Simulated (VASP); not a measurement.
# LaRu2 (Fd-3m) in VASP: single point with PBEsol

Aim: the single point of LaRu2 with PBEsol.

Program: VASP 6.6.1. These are calculated values, not measurements. Logs are shortened: lines on timing, memory, paths and dates and some standing lists are left out, and cuts for length are marked.

## 1. The cell of the first run

Symmetry: Fd-3m, No. 227, cubic system. The conventional cell has a = 7.690 Å, b = 7.690 Å, c = 7.690 Å, α = 90.00°, β = 90.00°, γ = 90.00°. Within 3.6 Å of Ru (site symmetry -3m) lie 6 Ru at 2.72 Å and 6 La at 3.19 Å. La (site symmetry -43m) has 12 Ru at 3.19 Å and 4 La at 3.33 Å within 4.2 Å.

## 2. Single point, PBEsol

INCAR

```
PREC     = Accurate       # precision mode
ENCUT    = 520            # plane-wave cutoff, eV
EDIFF    = 1E-6           # SCF threshold, eV
ISMEAR   = -1             # smearing method
SIGMA    = 0.1            # smearing width, eV
LREAL    = F              # projectors in reciprocal space
LASPH    = T              # aspherical terms in the spheres
NELM     = 100            # most SCF steps
ALGO     = Normal         # electronic algorithm
ISIF     = 2              # what is computed and relaxed
LWAVE    = F              # write WAVECAR
LCHARG   = F              # write CHGCAR
GGA      = PS             # functional
NBANDS   = 48             # bands
```

KPOINTS

```
Automatic mesh
0
Gamma
  4 4 4
```

POSCAR

```
LaRu2
1.0
    0.0000000000      3.8450195300      3.8450195300
    3.8450195300      0.0000000000      3.8450195300
    3.8450195300      3.8450195300      0.0000000000
Ru La
4 2
Direct
    0.6250000000      0.6250000000      0.6250000000
    0.1250000000      0.6250000000      0.6250000000
    0.6250000000      0.6250000000      0.1250000000
    0.6250000000      0.1250000000      0.6250000000
    0.0000000000      0.0000000000      0.0000000000
    0.2500000000      0.2500000000      0.2500000000
```

Potentials or basis: VASP PAW PBE potentials, release 64 (Ru_pv, La).

Started as:

```sh
$ cat potpaw_PBE.64/Ru_pv/POTCAR potpaw_PBE.64/La/POTCAR > POTCAR
$ mpirun -np 1 vasp_std > vasp.out
```

OUTCAR:

```text
PREC = Accurate
   ENCUT = 520
   EDIFF = 1E-6
   ISMEAR = -1
   LREAL = F
   LASPH = T
   NELM = 100
   ISIF = 2
   GGA = PS

 ion  position               nearest neighbor table
   1  0.625  0.625  0.625-   2 2.72   3 2.72   4 2.72   3 2.72   4 2.72   2 2.72   6 3.19   5 3.19
                             6 3.19   5 3.19   6 3.19   5 3.19
   2  0.125  0.625  0.625-   1 2.72   3 2.72   4 2.72   1 2.72   3 2.72   4 2.72   6 3.19   5 3.19
                             5 3.19   6 3.19   5 3.19   6 3.19
   3  0.625  0.625  0.125-   1 2.72   1 2.72   2 2.72   4 2.72   4 2.72   2 2.72   6 3.19   5 3.19
                             6 3.19   5 3.19   6 3.19   5 3.19
   4  0.625  0.125  0.625-   1 2.72   3 2.72   1 2.72   2 2.72   3 2.72   2 2.72   6 3.19   5 3.19
                             6 3.19   5 3.19   6 3.19   5 3.19
   5  0.000  0.000  0.000-   1 3.19   1 3.19   1 3.19   2 3.19   3 3.19   4 3.19   4 3.19   2 3.19
                             4 3.19   3 3.19   2 3.19   3 3.19   6 3.33   6 3.33   6 3.33   6 3.33
   6  0.250  0.250  0.250-   2 3.19   3 3.19   4 3.19   1 3.19   1 3.19   1 3.19   2 3.19   2 3.19
                             3 3.19   4 3.19   3 3.19   4 3.19   5 3.33   5 3.33   5 3.33   5 3.33

  LATTYP: Found a face centered cubic cell.
 ALAT       =     7.6900390600

  Lattice vectors:

 A1 = (   0.0000000000,   3.8450195300,   3.8450195300)
 A2 = (   3.8450195300,   0.0000000000,   3.8450195300)
 A3 = (   3.8450195300,   3.8450195300,   0.0000000000)

Analysis of symmetry for initial positions (statically):
=====================================================================
 Subroutine PRICEL returns:
 Original cell was already a primitive cell.

 Routine SETGRP: Setting up the symmetry group for a
 face centered cubic supercell.

 Subroutine GETGRP returns: Found 48 space group operations
 (whereof 24 operations were pure point group operations)
 out of a pool of 48 trial point group operations.

The static configuration has the point symmetry T_d .
 The point group associated with its full space group is O_h .

Analysis of symmetry for dynamics (positions and initial velocities):
=====================================================================
 Subroutine PRICEL returns:
 Original cell was already a primitive cell.

 Routine SETGRP: Setting up the symmetry group for a
 face centered cubic supercell.

 Subroutine GETGRP returns: Found 48 space group operations
 (whereof 24 operations were pure point group operations)
 out of a pool of 48 trial point group operations.

The dynamic configuration has the point symmetry T_d .
 The point group associated with its full space group is O_h .
[... 86 lines left out ...]
   LSORBIT =      F    spin-orbit coupling
   LASPH  =      T    aspherical Exc in radial PAW
   ENCUT  =  520.0 eV  38.22 Ry    6.18 a.u.  10.11 10.11 10.11*2*pi/ulx,y,z
   NELM   =    100;   NELMIN=  2; NELMDL= -5     # of ELM steps
   EDIFF  = 0.1E-05   stopping-criterion for ELM
   LREAL  =      F    real-space projection
[... 7 lines left out ...]
   TEBEG  =    0.0;   TEEND  =   0.0 temperature during run
   PSTRESS=    0.0 pullay stress
   NELECT =      78.0000    total number of electrons
   NUPDOWN=      -1.0000    fix difference up-down
   EMIN   =  10.00;   EMAX   =-10.00  energy-range for DOS
   EFERMI =   0.00;   METHOD = LEGACY
   ISMEAR =    -1;   SIGMA  =   0.10  broadening in eV -4-tet -1-fermi 0-gaus
   EFERMI_NEDOS =   21; number of points for ismear=-14 and -15
   IALGO  =     38    algorithm
   IMIX   =      4    mixing-type and parameters
     AMIX     =   0.40;   BMIX     =  1.00
     AMIX_MAG =   1.60;   BMIX_MAG =  1.00
  volume/ion in A,a.u.               =      18.95       127.87
  Fermi-wavevector in a.u.,A,eV,Ry     =   1.443880  2.728538 28.365289  2.084790
  Thomas-Fermi vector in A             =   2.562238
   LORBIT       =      0    0 simple, 1 ext, 2 COOP (PROOUT), +10 PAW based schemes
   GGA     = PS    functional components
   LHFCALC =     F    Hartree Fock is set to
   AEXX    =    0.0000 exact exchange contribution
   IVDW    =     0    specifies the selected vdW correction
   LEPSILON=     F    determine dielectric tensor
   LRPA    =     F    only Hartree local field effects (RPA)
 non-spin polarized calculation
  energy-cutoff  :      520.00
  volume of cell :      113.69
 maximum number of plane-waves:      3119
   NGX = 21   NGY = 21   NGZ = 21

 number of electron      77.9999982 magnetization

 Free energy of the ion-electron system (eV)
  ---------------------------------------------------
  ext. energy  EPLUGINS =         0.00000000
  ---------------------------------------------------
  free energy    TOTEN  =       -51.73531233 eV

  energy without entropy =      -51.41768906  energy(sigma->0) =      -51.57650069

 E-fermi :  10.7335     XC(G=0): -12.4396

 val. band max:       10.7257921502   @ k =   0.5000   0.2500   0.0000
 cond. band min:      10.7367701129   @ k =   0.0000   0.0000   0.0000
 fundamental gap:      0.0109779628
 Fermi energy:        10.7335425190

 k-point     1 :       0.0000    0.0000    0.0000
  band No.  band energies     occupation
      1     -32.0520      2.00000
      2     -31.5859      2.00000
      3     -31.5859      2.00000
      4     -31.5859      2.00000
      5     -31.4101      2.00000
      6     -31.4101      2.00000
[... 397 lines left out ...]
     47      13.4030      0.00000
     48      13.4030      0.00000

------------------------ aborting loop because EDIFF is reached ----------------------------------------

  FORCE on cell =-STRESS in cart. coord.  units (eV):
  Direction    XX          YY          ZZ          XY          YZ          ZX
  --------------------------------------------------------------------------------------
  -------------------------------------------------------------------------------------
  Total       -3.6159445     -3.6159445     -3.6159445      0.0000000     -0.0000000      0.0000000
  in kB      -50.9573328    -50.9573328    -50.9573328      0.0000000     -0.0000000      0.0000000
  external PRESSURE =     -50.9573328 kB  Pullay stress =       0.0000000 kB

 VOLUME and BASIS-vectors are now :
 -----------------------------------------------------------------------------
  energy-cutoff  :      520.00
  volume of cell :      113.69
      direct lattice vectors                 reciprocal lattice vectors
     0.000000000  3.845019530  3.845019530    -0.130038351  0.130038351  0.130038351
     3.845019530  0.000000000  3.845019530     0.130038351 -0.130038351  0.130038351
     3.845019530  3.845019530  0.000000000     0.130038351  0.130038351 -0.130038351

 POSITION                                       TOTAL-FORCE (eV/Angst)
 -----------------------------------------------------------------------------------
      4.80627      4.80627      4.80627        -0.000000     -0.000000      0.000000
      4.80627      2.88376      2.88376        -0.000000     -0.000000      0.000000
      2.88376      2.88376      4.80627        -0.000000     -0.000000      0.000000
      2.88376      4.80627      2.88376        -0.000000     -0.000000      0.000000
      0.00000      0.00000      0.00000        -0.000000      0.000000      0.000000
      1.92251      1.92251      1.92251         0.000000     -0.000000     -0.000000
 -----------------------------------------------------------------------------------
    total drift:                                0.000000      0.000000      0.000000

  FREE ENERGIE OF THE ION-ELECTRON SYSTEM (eV)
  ---------------------------------------------------
  free  energy   TOTEN  =       -51.7353123292 eV

  energy  without entropy=      -51.4176890603  energy(sigma->0) =      -51.57650069
```

OSZICAR:

```text
N       E                     dE             d eps       ncg     rms          rms(c)
DAV:   1     0.998865609111E+03    0.99887E+03   -0.37029E+04   960   0.259E+03
DAV:   2     0.842912029652E+02   -0.91457E+03   -0.87325E+03   904   0.542E+02
DAV:   3    -0.376913147523E+02   -0.12198E+03   -0.11578E+03  1176   0.202E+02
DAV:   4    -0.553864531491E+02   -0.17695E+02   -0.16514E+02  1480   0.555E+01
DAV:   5    -0.575582715021E+02   -0.21718E+01   -0.20348E+01  1448   0.183E+01    0.257E+01
DAV:   6    -0.568338976217E+02    0.72437E+00   -0.14804E+02  1216   0.641E+01    0.141E+01
DAV:   7    -0.520146532741E+02    0.48192E+01   -0.27848E+01  1304   0.336E+01    0.491E+00
DAV:   8    -0.518002414782E+02    0.21441E+00   -0.32807E+00  1376   0.917E+00    0.282E+00
DAV:   9    -0.517428368360E+02    0.57405E-01   -0.42392E-01  1352   0.386E+00    0.861E-01
DAV:  10    -0.517352444835E+02    0.75924E-02   -0.50014E-02  1424   0.124E+00    0.370E-01
DAV:  11    -0.517356355567E+02   -0.39107E-03   -0.57697E-03  1440   0.471E-01    0.163E-01
DAV:  12    -0.517352648152E+02    0.37074E-03   -0.19314E-03  1376   0.241E-01    0.376E-02
DAV:  13    -0.517352995527E+02   -0.34738E-04   -0.23859E-04  1448   0.661E-02    0.190E-02
DAV:  14    -0.517353061543E+02   -0.66015E-05   -0.38473E-05  1312   0.300E-02    0.131E-02
DAV:  15    -0.517353108339E+02   -0.46796E-05   -0.15810E-05  1208   0.165E-02    0.721E-03
DAV:  16    -0.517353120339E+02   -0.12000E-05   -0.33836E-06   896   0.104E-02    0.241E-03
DAV:  17    -0.517353123292E+02   -0.29524E-06   -0.39063E-07   560   0.754E-03
   1 F= -.51735312E+02 E0= -.51576501E+02  d E =-.317623E+00
```

stdout:

```text
POSCAR found type information on POSCAR RuLa
 POSCAR found :  2 types and       6 ions
 scaLAPACK will be used
 -----------------------------------------------------------------------------
|                                                                             |
|                                                                             |
|     You enforced a specific xc type in the INCAR file but a different       |
|     I HOPE YOU KNOW WHAT YOU ARE DOING!                                     |
|                                                                             |
 -----------------------------------------------------------------------------

 LDA part: xc-table for (Slater+PW92), standard interpolation
 POSCAR, INCAR and KPOINTS ok, starting setup
 FFT: planning ... GRIDC
 FFT: planning ... GRID_SOFT
 FFT: planning ... GRID
 WAVECAR not read
 entering main loop
```

Run time: 99 s. Hardware: 1 thread of AMD EPYC 7R13 (Zen 3), shared host; peak memory 0.22 GiB.

What came out:

| Property | Result |
| --- | --- |
| Free energy | -51.7353 eV |
| Pressure | -5.1 GPa |
| Band gap on the k mesh | zero (band 39 reaches 10.80 eV, above the bottom of band 40 at 10.43 eV) |

Levels at points of the mesh, in eV from the Fermi level:
| k point | band 34 | band 35 | band 36 | band 37 | band 38 | band 39 | band 40 | band 41 | band 42 | band 43 |
| --- | --- | --- | --- | --- | --- | --- | --- | --- | --- | --- |
| (0.00, 0.00, 0.00) | -0.30 | -0.30 | -0.04 | -0.04 | -0.04 | 0.00 | 0.00 | 1.38 | 1.38 | 1.38 |
| (0.50, 0.00, 0.00) | -1.82 | -1.13 | -1.13 | -0.26 | -0.14 | -0.14 | 0.35 | 0.35 | 1.17 | 1.17 |
| (0.50, 0.50, 0.00) | -1.75 | -1.58 | -1.58 | -0.72 | -0.72 | 0.04 | 0.04 | 0.11 | 0.11 | 1.52 |

Caveat: the PAW data sets were made with another functional, which shifts forces and pressure a little; spin-orbit coupling is left out, which moves the levels of the heavy elements.
